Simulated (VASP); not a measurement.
**A VASP study of HgGe (LDA): structure first, properties next**

What structure does HgGe take at this level, and what are its properties? The steps: rough relaxation of the start cell, full relaxation (LDA), second relaxation, density, ELF and potential (LDA), band structure (LDA), total and projected DOS (LDA), bands along the symmetry lines (TB-mBJ) and vibrations at Γ (LDA). The cell is invented: it takes the structure of a Materials Project entry for MgZr (space group 166 there), with all of its atoms replaced by other elements, volume scaled by an estimate. It may not be a known or stable phase. The atoms of the start are displaced at random from the sites of a R-3m cell.

Program: VASP 6.6.1. Level of theory: LDA; plane waves and PAW (Hg, Ge_d), in the first sound run; inputs show where later runs differ. Results are calculated unless marked as measured.

Report form: the programs' logs are mostly left out.

### 1. Set-up

Before any relaxation, the start is as follows. It takes space group Cm (No. 8, monoclinic). That holds within 0.01 Å; VASP, at its tighter tolerance, finds 1 operation. The conventional cell has a = 4.977 Å, b = 2.874 Å, c = 5.441 Å, α = 90.00°, β = 107.75°, γ = 90.00°. Nearest to Hg lie 6 Hg at 2.87 Å and 6 Ge at 3.06 to 3.09 Å. Nearest to Ge lie 6 Ge at 2.87 Å and 6 Hg at 3.06 to 3.09 Å. It derives from MgZr. it takes the structure of a Materials Project entry for MgZr (space group 166 there), with all of its atoms replaced by other elements, volume scaled by an estimate. Farther neighbours are not listed. That group holds within 0.01 Å; judged at 0.001 Å it is P1 (No. 1).

As a file:

```
Hg Ge
1.0
     1.43677    0.82952    5.18166
    -1.43677    0.82952    5.18166
     0.00000   -1.65903    5.18166
Hg Ge
1 1
Direct
  0.99742 0.99641 0.00713
  0.50235 0.50266 0.49470
```

### 2. Rough relaxation of the start cell

The start is only an estimate, so a cheap relaxation brings it near a minimum before any careful run. LDA, the lowest rung, knows the local density alone.

File INCAR:

```
SYSTEM = HgGe
PREC = Normal
ENCUT = 410
EDIFF = 1E-05
NELM = 60
ISMEAR = -1
SIGMA = 0.05
LREAL = .FALSE.
ALGO = Fast
GGA = CA
NBANDS = 19
LORBIT = 11
LWAVE = .FALSE.
LCHARG = .FALSE.
IBRION = 2
NSW = 40
ISIF = 3
EDIFFG = -0.04
```

File POSCAR:

```
HgGe
1.0
    1.4367650000      0.8295170000      5.1816550000
   -1.4367650000      0.8295170000      5.1816550000
    0.0000000000     -1.6590340000      5.1816550000
Hg Ge
1 1
Direct
   -0.0025780000     -0.0035850000      0.0071270000
    0.5023480000      0.5026560000      0.4947040000
```

File KPOINTS:

```
Automatic mesh
0
Gamma
7 7 7
0 0 0
```

Potentials, in the order of the species: Hg and Ge_d (LDA family, release 64).

Command:

```bash
$ mpirun -np 1 vasp_std
```

Run time: 9.1 min. Hardware: 1 MPI rank of Intel Xeon Platinum 8375C at 2.90GHz (Ice Lake), shared host; peak memory 0.22 GiB.

The k-mesh is coarse for a metal. This relaxation is a rough one on cheap settings, only to bring the start near its minimum.

The steps of the relaxation:

| step | energy less that of the first step (eV) | largest force (eV/Å) | pressure (GPa) | volume (Å³) |
| --- | --- | --- | --- | --- |
| 1 | 0.0000 | 0.0243 | 7.90 | 37.05 |
| 2 | -0.0725 | 0.0086 | -3.69 | 42.15 |
| 3 | -0.0918 | 0.0142 | -0.51 | 40.45 |
| 4 | -0.0918 | 0.0139 | -0.41 | 40.38 |
| 5 | -0.0967 | 0.0086 | -0.02 | 40.18 |
| 6 | -0.0982 | 0.0063 | -0.27 | 40.07 |
| 7 | -0.0982 | 0.0024 | 0.68 | 39.83 |
| 8 | -0.0987 | 0.0101 | 0.46 | 39.94 |
| 9 | -0.0986 | 0.0084 | 0.24 | 39.97 |

| cell as run | before | after | change |
| --- | --- | --- | --- |
| a (Å) | 5.441 | 5.410 | -0.6 % |
| b (Å) | 5.441 | 5.410 | -0.6 % |
| c (Å) | 5.441 | 5.411 | -0.6 % |
| α (°) | 30.62 | 32.20 | +5.1 % |
| β (°) | 30.62 | 32.20 | +5.1 % |
| γ (°) | 30.62 | 32.20 | +5.1 % |
| volume (Å³/atom) | 18.53 | 19.99 | +7.9 % |

The relaxed structure:

```cif
data_structure
_symmetry_space_group_name_H-M 'P 1'
_symmetry_Int_Tables_number 1
_cell_length_a 5.4104
_cell_length_b 5.4104
_cell_length_c 5.4107
_cell_angle_alpha 32.200
_cell_angle_beta 32.200
_cell_angle_gamma 32.201
_cell_volume 39.97
loop_
_atom_site_label
_atom_site_type_symbol
_atom_site_fract_x
_atom_site_fract_y
_atom_site_fract_z
_atom_site_occupancy
Hg1 Hg 0.99720 0.99617 0.00721 1
Ge2 Ge 0.50257 0.50290 0.49462 1
```

Numbers from this step:

| Property | Result |
| --- | --- |
| electrons | 26 |
| bands | 19 |
| irreducible k-points | 172 |
| symmetry operations | 1 |
| free energy (TOTEN) | -5.735 eV |
| energy at zero smearing | -5.731 eV |
| Fermi energy | 5.182 eV |
| pressure | 0.2383 GPa |
| metallic | yes |
| SCF cycles over all ionic steps | 61 |

It ends with a largest force of 0.008 eV/Å and a pressure of 0.24 GPa.

### 3. Full relaxation (LDA)

Properties are meant for the cell that this level of theory prefers, so cell and atoms are relaxed first (ISIF = 3) until forces and stress are small; EDIFFG sets the threshold.

File INCAR:

```
SYSTEM = HgGe
PREC = Accurate
ENCUT = 410
EDIFF = 1E-06
NELM = 100
ISMEAR = -1
SIGMA = 0.05
LREAL = .FALSE.
ALGO = Normal
GGA = CA
NBANDS = 19
LORBIT = 11
LWAVE = .FALSE.
LCHARG = .FALSE.
IBRION = 2
NSW = 60
ISIF = 3
EDIFFG = -0.01
```

File POSCAR:

```
HgGe
1.0
    2.5988069100     -1.5004081800      0.0000000000
    2.5988069100      1.5004081800      0.0000000000
   -1.7330469300      0.0000000000      5.1255963600
Hg Ge
1 1
Direct
    0.0028015490      0.0028015490      0.9994237060
    0.4967496540      0.4967496540      0.4999042940
```

File KPOINTS:

```
Automatic mesh
0
Gamma
8 8 4
0 0 0
```

The cell reached was symmetrised within 0.01 Å before this step, which raises the operations from 1 to 2, which the run then keeps.

Command:

```bash
$ mpirun -np 1 vasp_std
```

Run time: 6.8 min. Hardware: 1 MPI rank; peak memory 0.17 GiB.

The run keeps the 2 symmetry operations of its start, so it cannot find a distortion of lower symmetry.

Relaxation path:

| step | energy less that of the first step (eV) | largest force (eV/Å) | pressure (GPa) | volume (Å³) |
| --- | --- | --- | --- | --- |
| 1 | 0.0000 | 0.0060 | 0.46 | 39.97 |
| 2 | -0.0053 | 0.0046 | -0.22 | 40.31 |
| 3 | -0.0137 | 0.0049 | -1.82 | 41.29 |
| 4 | -0.0158 | 0.0055 | -1.78 | 41.27 |
| 5 | -0.0207 | 0.0075 | -1.59 | 41.22 |
| 6 | -0.0301 | 0.0153 | -1.33 | 41.10 |
| 7 | -0.0337 | 0.0413 | -0.17 | 40.77 |
| 8 | -0.0351 | 0.0293 | -0.75 | 40.91 |
| 9 | -0.0353 | 0.0319 | -0.67 | 40.88 |
| 10 | -0.0368 | 0.0264 | -0.36 | 40.68 |
| 11 | -0.0378 | 0.0151 | 0.62 | 40.25 |
| 12 | -0.0378 | 0.0173 | 0.42 | 40.33 |
| 13 | -0.0384 | 0.0112 | 0.29 | 40.41 |
| 14 | -0.0388 | 0.0093 | 0.07 | 40.54 |
| 15 | -0.0388 | 0.0101 | -0.09 | 40.56 |
| 16 | -0.0388 | 0.0096 | -0.08 | 40.55 |
| 17 | -0.0389 | 0.0097 | -0.05 | 40.53 |
| 18 | -0.0390 | 0.0097 | 0.13 | 40.45 |
| 19 | -0.0391 | 0.0083 | 0.12 | 40.51 |
| 20 | -0.0392 | 0.0073 | 0.05 | 40.63 |

| cell as run | before | after | change |
| --- | --- | --- | --- |
| a (Å) | 3.001 | 3.211 | +7.0 % |
| b (Å) | 3.001 | 3.211 | +7.0 % |
| c (Å) | 5.411 | 5.115 | -5.5 % |
| α (°) | 106.10 | 111.45 | +5.0 % |
| β (°) | 106.10 | 111.45 | +5.0 % |
| γ (°) | 60.00 | 58.01 | -3.3 % |
| volume (Å³/atom) | 19.99 | 20.31 | +1.6 % |

The relaxed structure:

```xyz
2
Lattice="2.8071 -1.5569 -0.0706 2.8071 1.5569 -0.0706 -2.0211 0.0000 4.6989" Properties=species:S:1:pos:R:3 pbc="T T T"
Hg   -2.0086    0.0000    4.6961
Ge    1.7829    0.0000    2.2785
```

Numbers from this step:

- irreducible k-points: 78
- symmetry operations: 2
- free energy (TOTEN): -5.682 eV
- energy at zero smearing: -5.679 eV
- Fermi energy: 4.811 eV
- pressure: 0.05033 GPa
- SCF cycles over all ionic steps: 127

It ends with a largest force of 0.007 eV/Å and a pressure of 0.05 GPa.

### 4. Second relaxation

A relaxation keeps the plane waves of the cell it began with, so it is repeated from the new cell, on a basis made for it. The mesh changes with the cell too.

INCAR is that of step 3.

File POSCAR:

```
HgGe
1.0
    2.8070955202     -1.5568860249     -0.0705958406
    2.8070955202      1.5568860249     -0.0705958406
   -2.0210828601      0.0000000000      4.6988925887
Hg Ge
1 1
Direct
    0.0020298395      0.0020298395      0.9994757593
    0.4975213635      0.4975213635      0.4998522407
```

File KPOINTS:

```
Automatic mesh
0
Gamma
7 7 4
0 0 0
```

Command:

```bash
$ mpirun -np 1 vasp_std
```

The job ended after 7.5 min (1 MPI rank; peak memory 0.17 GiB).

Relaxation path (22 of 26):

| step | energy less that of the first step (eV) | largest force (eV/Å) | pressure (GPa) | volume (Å³) |
| --- | --- | --- | --- | --- |
| 1 | 0.0000 | 0.0104 | 0.28 | 40.63 |
| 2 | -0.0147 | 0.0113 | -0.05 | 40.83 |
| 3 | -0.0306 | 0.0102 | -1.42 | 41.35 |
| 5 | -0.0402 | 0.0076 | -0.39 | 40.78 |
| 6 | -0.0489 | 0.0061 | 1.63 | 39.59 |
| 7 | -0.0567 | 0.0084 | 1.34 | 39.63 |
| 8 | -0.0590 | 0.0100 | 1.21 | 39.66 |
| 9 | -0.0620 | 0.0082 | 0.41 | 39.98 |
| 11 | -0.0630 | 0.0053 | -0.81 | 40.59 |
| 12 | -0.0632 | 0.0062 | -0.39 | 40.39 |
| 13 | -0.0642 | 0.0051 | -0.29 | 40.33 |
| 14 | -0.0665 | 0.0020 | -0.09 | 40.16 |
| 15 | -0.0659 | 0.0053 | 0.77 | 39.80 |
| 16 | -0.0675 | 0.0018 | 0.30 | 40.02 |
| 18 | -0.0686 | 0.0042 | 0.17 | 40.09 |
| 19 | -0.0687 | 0.0038 | 0.15 | 40.08 |
| 20 | -0.0691 | 0.0036 | 0.14 | 40.13 |
| 21 | -0.0694 | 0.0032 | -0.08 | 40.24 |
| 22 | -0.0694 | 0.0033 | -0.12 | 40.23 |
| 24 | -0.0694 | 0.0032 | -0.13 | 40.22 |
| 25 | -0.0694 | 0.0029 | 0.06 | 40.17 |
| 26 | -0.0694 | 0.0032 | -0.04 | 40.17 |

| cell as run | before | after | change |
| --- | --- | --- | --- |
| a (Å) | 3.211 | 3.067 | -4.5 % |
| b (Å) | 3.211 | 3.067 | -4.5 % |
| c (Å) | 5.115 | 5.599 | +9.5 % |
| α (°) | 111.45 | 111.95 | +0.4 % |
| β (°) | 111.45 | 111.95 | +0.4 % |
| γ (°) | 58.01 | 57.46 | -1.0 % |
| volume (Å³/atom) | 20.31 | 20.09 | -1.1 % |

Final coordinates:

```xyz
2
Lattice="2.6848 -1.4744 -0.1660 2.6848 1.4744 -0.1660 -2.0692 0.0000 5.2025" Properties=species:S:1:pos:R:3 pbc="T T T"
Hg   -2.0617    0.0000    5.1997
Ge    1.6417    0.0000    2.4347
```

This step gave:

```
irreducible k-points            : 60
free energy (TOTEN)             : -5.749 eV
energy at zero smearing         : -5.746 eV
Fermi energy                    : 5.082 eV
pressure                        : -0.03543 GPa
SCF cycles over all ionic steps : 162
```

It ends with a largest force of 0.003 eV/Å and a pressure of -0.04 GPa.

### 5. Density, ELF and potential (LDA)

The relaxed cell gets a fresh self-consistent run, on a basis set for its own volume, to fix the density and to check the remaining stress.

Changes to INCAR since step 4:

```diff
@@ -13,6 +13,5 @@
 LWAVE = .FALSE.
-LCHARG = .FALSE.
-IBRION = 2
-NSW = 60
-ISIF = 3
-EDIFFG = -0.01
+LCHARG = .TRUE.
+ISIF = 2
+LELF = .TRUE.
+LVHAR = .TRUE.
```

File POSCAR:

```
HgGe
1.0
    2.6847845886     -1.4743834336     -0.1659562074
    2.6847845886      1.4743834336     -0.1659562074
   -2.0691724146      0.0000000000      5.2024629283
Hg Ge
1 1
Direct
    0.0012163761      0.0012163761      0.9995450155
    0.4983348269      0.4983348269      0.4997829845
```

File KPOINTS:

```
Automatic mesh
0
Gamma
8 8 4
0 0 0
```

Command:

```bash
$ mpirun -np 1 vasp_std
```

It took 45 s on 1 MPI rank; peak memory 0.16 GiB.

This step gave:

- SCF cycles: 11
- irreducible k-points: 78
- free energy (TOTEN): -5.673 eV
- energy at zero smearing: -5.669 eV
- Fermi energy: 4.903 eV
- pressure: 0.2479 GPa

Valence electrons inside each PAW sphere by angular momentum. Sphere charges, by row:

| atom | s (e) | p (e) | d (e) | tot (e) |
| --- | --- | --- | --- | --- |
| Hg1 | 0.853 | 0.373 | 9.309 | 10.54 |
| Ge2 | 1.301 | 0.86 | 10.01 | 12.17 |

ELF in the ac plane of the cell as run, not the conventional one, at fractional y = 0.001, with atoms of Hg within 0.2 Å of it. It is the smooth field of the valence electrons, not physical close to the nuclei.

Ten even steps from '0' (0.01) to '9' (0.43):
```
0014886445896100
0148975446896200
3589754346897422
7997643346898766
9875433345789999
7654333345667887
5443333445555665
4433444444555544
4445566655444444
5567787765554555
6788998876556666
8899999876677888
9999998776788999
9999998777899999
9999887678999999
8887766678999998
6666655678899887
5555455667887765
4444445556666544
4445555555444333
5556555544333344
7788766543333456
9999987543334578
7667898643345799
3224798643457985
0002698644479841
0001698544688510
9002797444797200
```
Columns run along a (3.1 Å), rows up along c (5.6 Å). Atoms in or near the plane, at fractional coordinates: Hg at (0.00, 0.00).

Valence density in the ac plane of the cell as run, not the conventional one, at fractional y = 0.001, with atoms of Hg within 0.2 Å of it. It is the smooth field of the valence electrons, not physical close to the nuclei.

Ten even steps from '_' (0.1 e/Å³) to '@' (5.6 e/Å³):
```
@@##++==::____________..--++##%%
**++==::..____________..--++**##
==--::..______________..::====++
::....________________....::----
..______________________........
________________________________
________________________________
________________________________
________________________________
________________________________
________________________________
________________________________
________________________________
________________________________
________________________________
________________________________
________________________________
________________________________
________________________________
________________________________
________________________________
________________________________
..........______________________
::----::....________________....
==++====::..______________..::--
**##**++--..____________..::==++
%%%%##++--..____________::--++##
@@@@##++--..__________..::==##@@
```
Columns run along a (3.1 Å), rows up along c (5.6 Å). Atoms in or near the plane, at fractional coordinates: Hg at (0.00, 0.00).

Electrostatic potential energy in the ac plane of the cell as run, not the conventional one, at fractional y = 0.001, with atoms of Hg within 0.2 Å of it. With pseudopotentials it is smooth inside the atoms' cores, unlike the true potential.

Values in eV, 24 rows by 16 columns, each cell a mean:
```
-26 -26 -23 -19 -13  -7  -2   0   0  -1  -6 -12 -18 -23 -26 -26
-24 -22 -19 -14  -8  -3   0   1   0  -2  -7 -12 -17 -21 -24 -25
-19 -16 -12  -8  -3   0   1   2   1  -2  -6 -11 -15 -18 -20 -20
-12  -9  -6  -2   0   2   2   2   1  -1  -4  -8 -11 -13 -14 -14
 -5  -3  -1   1   2   2   2   2   1   0  -1  -3  -6  -7  -7  -7
  0   1   2   2   2   2   2   2   2   1   1   0  -1  -1  -1  -1
  2   2   2   2   2   2   2   2   2   2   2   2   1   1   1   2
  2   2   2   1   1   1   1   1   2   2   2   2   2   2   2   2
  2   1   1   1   0   0   0   1   1   2   2   2   2   2   2   2
  1   1   0   0   0   0   0   0   1   1   2   2   1   1   1   1
  0   0   0  -1  -1  -1   0   0   1   1   1   1   0   0   0   1
  0   0   0   0   0   0   0   1   1   1   0   0   0   0   0   0
  0   1   0   0   0   1   1   1   1   0   0  -1  -1  -1   0   0
  1   1   1   1   1   2   2   1   1   0   0  -1  -1   0   0   1
  2   2   2   2   2   2   2   2   1   0   0   0   0   0   1   1
  2   2   2   2   2   2   2   2   1   1   1   1   1   1   2   2
  2   2   2   2   2   2   2   2   2   2   2   2   2   2   2   2
  1   0   0   0   0   0   1   1   2   2   2   2   2   2   2   1
 -4  -5  -6  -6  -5  -3  -1   0   1   2   2   2   2   1   0  -2
-11 -13 -13 -12 -10  -7  -3  -1   1   2   2   2   1  -1  -5  -8
-18 -19 -19 -17 -15 -11  -6  -2   1   2   2   0  -2  -7 -11 -15
-24 -24 -24 -21 -17 -13  -7  -2   0   1   0  -2  -7 -13 -17 -21
-26 -26 -26 -23 -18 -13  -7  -2   0   0  -2  -6 -12 -18 -23 -25
-26 -26 -26 -22 -17 -11  -5  -1   0   0  -4 -10 -16 -21 -26 -26
```
Columns run along a (3.1 Å; values clipped at the 3rd and 97th percentile), rows up along c (5.6 Å). Atoms in or near the plane, at fractional coordinates: Hg at (0.00, 0.00).

In this run the pressure is 0.25 GPa, with stress components up to 1.56 GPa and forces up to 0.001 eV/Å, so either the cell is not fully relaxed at these settings or the loop stopped before the stress settled.

### 6. Band structure (LDA)

The mesh alone shows little of the dispersion and can miss band extrema, so KPOINTS_OPT adds a path through the symmetry points after the self-consistent cycle.

File INCAR:

```
SYSTEM = HgGe
PREC = Accurate
ENCUT = 410
EDIFF = 1E-06
NELM = 100
ISMEAR = -1
SIGMA = 0.05
LREAL = .FALSE.
ALGO = Normal
GGA = CA
NBANDS = 25
LORBIT = 11
LWAVE = .FALSE.
LCHARG = .FALSE.
```

POSCAR is that of step 5.

KPOINTS is that of step 5.

File KPOINTS_OPT:

```
Line mode
16
Line-mode
Reciprocal
  0.00000000   0.00000000   0.00000000 GAMMA
 -0.50000000  -0.50000000   0.00000000 Y

 -0.50000000  -0.50000000   0.00000000 Y
 -0.51412513  -0.51412513   0.06898351 F

 -0.51412513  -0.51412513   0.06898351 F
 -0.50000000  -0.50000000   0.50000000 L

 -0.50000000  -0.50000000   0.50000000 L
 -0.69580662  -0.30419338   0.50000000 I

 -0.30419338   0.30419338   0.50000000 I1
  0.00000000   0.00000000   0.50000000 Z

  0.00000000   0.00000000   0.50000000 Z
 -0.48587487  -0.48587487   0.93101649 F1

 -0.50000000  -0.50000000   0.00000000 Y
 -0.65822117  -0.34177883   0.00000000 X1

 -0.34177883   0.34177883   0.00000000 X
  0.00000000   0.00000000   0.00000000 GAMMA

  0.00000000   0.00000000   0.00000000 GAMMA
 -0.50000000   0.00000000   0.00000000 N

 -0.50000000   0.00000000   0.50000000 M
  0.00000000   0.00000000   0.00000000 GAMMA
```

Command:

```bash
$ mpirun -np 1 vasp_std
```

Run time: 2.4 min. Hardware: 1 MPI rank; peak memory 0.2 GiB.

Spin-orbit coupling is off here; with elements this heavy it splits and shifts levels by tenths of an eV or more.

This step gave:

```
bands    : 25
pressure : 0.3198 GPa
```

Electronic bands along the path, in eV, zero at the Fermi level; # counts the bands kept:

| point | #5 | #6 | #7 | #8 | #9 | #10 | #11 | #12 |
| --- | --- | --- | --- | --- | --- | --- | --- | --- |
| Γ | -6.60 | -6.48 | -4.35 | -4.12 | 6.79 | 7.92 | 11.44 | 12.51 |
| 0.47 of the way | -6.70 | -6.58 | -5.34 | -0.38 | 1.83 | 6.21 | 6.61 | 9.93 |
| Y | -5.93 | -5.49 | -4.40 | -2.80 | -1.54 | 4.61 | 5.37 | 8.95 |
| 0.47 of the way | -5.93 | -5.51 | -4.38 | -2.81 | -1.50 | 4.62 | 5.35 | 8.84 |
| F | -5.93 | -5.59 | -4.33 | -2.85 | -1.35 | 4.63 | 5.30 | 8.53 |
| 0.53 of the way | -6.69 | -5.93 | -3.97 | -1.35 | -0.15 | 3.47 | 4.99 | 5.10 |
| L | -6.71 | -5.93 | -3.84 | 0.29 | 0.88 | 2.20 | 2.83 | 5.25 |
| 0.47 of the way | -6.96 | -6.06 | -3.58 | 1.11 | 1.22 | 1.58 | 2.17 | 3.84 |
| I | -6.91 | -5.36 | -2.59 | -2.10 | -0.57 | 3.03 | 4.62 | 4.68 |
| jump to I1 | -6.91 | -5.36 | -2.59 | -2.10 | -0.57 | 3.03 | 4.62 | 4.68 |
| 0.53 of the way | -6.85 | -6.74 | -6.46 | 2.08 | 3.50 | 4.56 | 5.58 | 9.97 |
| Z | -7.25 | -6.62 | -6.47 | 3.46 | 3.69 | 7.22 | 8.05 | 11.93 |
| 0.47 of the way | -6.85 | -6.73 | -6.57 | 1.60 | 3.44 | 5.32 | 6.16 | 7.52 |
| F1 | -5.93 | -5.59 | -4.33 | -2.85 | -1.35 | 4.63 | 5.30 | 8.53 |
| jump to Y | -5.93 | -5.49 | -4.40 | -2.80 | -1.54 | 4.61 | 5.37 | 8.95 |
| 0.47 of the way | -6.46 | -5.34 | -3.91 | -1.97 | -1.46 | 1.92 | 5.75 | 9.01 |
| X1 | -6.96 | -4.96 | -2.44 | -2.08 | -0.18 | 0.01 | 4.65 | 5.22 |
| jump to X | -6.96 | -4.96 | -2.44 | -2.08 | -0.18 | 0.01 | 4.65 | 5.22 |
| 0.47 of the way | -6.89 | -6.16 | -2.75 | -1.19 | 0.65 | 2.84 | 6.02 | 6.54 |
| Γ | -6.60 | -6.48 | -4.35 | -4.12 | 6.79 | 7.92 | 11.44 | 12.51 |
| 0.47 of the way | -6.86 | -6.72 | -4.40 | -1.36 | 2.23 | 5.33 | 7.75 | 9.39 |
| N | -6.89 | -5.87 | -3.47 | -0.33 | -0.28 | 3.93 | 4.69 | 4.92 |
| jump to M | -5.87 | -5.08 | -4.34 | -1.83 | -0.26 | 3.40 | 3.87 | 8.12 |
| 0.47 of the way | -6.74 | -6.68 | -4.42 | -0.78 | 1.42 | 4.73 | 6.36 | 9.40 |
| Γ | -6.60 | -6.48 | -4.35 | -4.12 | 6.79 | 7.92 | 11.44 | 12.51 |

Of the projections kept (Hg, Ge), the largest for each band there; the rest of the weight can lie on other orbitals:

| point | #5 | #6 | #7 | #8 | #9 | #10 | #11 | #12 |
| --- | --- | --- | --- | --- | --- | --- | --- | --- |
| Γ | Hg 1.00 | Hg 1.00 | Hg 0.76 | Ge 0.62 | Ge 0.97 | Ge 1.00 | Ge 0.60 | Ge 0.90 |
| Y | Hg 1.00 | Ge 0.52 | Ge 0.86 | Hg 0.60 | Hg 0.96 | Ge 0.92 | Ge 0.65 | Hg 0.75 |
| F | Hg 1.00 | Ge 0.52 | Ge 0.82 | Hg 0.67 | Hg 0.93 | Ge 0.93 | Ge 0.65 | Hg 0.70 |
| L | Hg 1.00 | Hg 1.00 | Hg 0.70 | Hg 0.76 | Hg 0.73 | Ge 0.66 | Hg 0.71 | Ge 0.96 |
| I | Hg 0.99 | Ge 0.70 | Ge 0.84 | Hg 0.61 | Hg 0.68 | Hg 0.57 | Hg 0.55 | Hg 0.78 |
| I1 | Hg 0.99 | Ge 0.70 | Ge 0.84 | Hg 0.61 | Hg 0.68 | Hg 0.57 | Hg 0.55 | Hg 0.78 |

At these settings, which differ from those of the relaxation, the cell is under a pressure of 0.3 GPa.

[end of part 1 of 2]

[Lines on the potential files, build, host, timing and source positions are cut from VASP's logs without a mark.]

[Logs are printed without paths, hosts, clocks, repeated set-up lines and the standing remarks that a program may print on its own settings, such as how far it seeks lower states.]

[Hosts, paths, dates, database ids (printed as entryN), source tags and the programs' standing remarks are cut or masked in the printed files.]

[A measured line is paired with the nearest computed mode of its activity, which favours agreement.]

[In band tables of VASP the shares of atoms and orbitals are scaled to a sum of 1 inside the atoms' spheres.]
